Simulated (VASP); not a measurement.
Method: revTPSS meta-GGA, VASP's PBE PAW potentials (set 64) (plane waves; VASP). For the first row: Settings: 520 eV cut-off, 16×16×16 Γ-centred mesh, first-order Methfessel-Paxton smearing of 0.10 eV, potentials Mo_sv.

```json
[
 {"system": "Mo (bcc)", "energy (eV/atom)": "1.0625"},
 {"system": "Mo atom", "energy (eV/atom)": "7.9729"}
]
```

Atoms are spin-polarised in a large box without symmetry, with the spin fixed by Hund's rule, and may not be in the lowest state of each functional; no zero-point energy is added.

From the energies in the table, what is the cohesive energy per atom of Mo?

The references average (1×(7.9729))/1 = 7.9729 eV, so the cohesive energy is 7.9729 − (1.0625) = 6.910 eV/atom. Measured: 6.840 eV/atom at 0 K (as given by Subrata Jana et al., The Journal of Chemical Physics (2018), arXiv:1807.00350; finite-temperature (and zero-point) corrections as in the cited sets).

The solid is elemental Mo in the bcc structure.
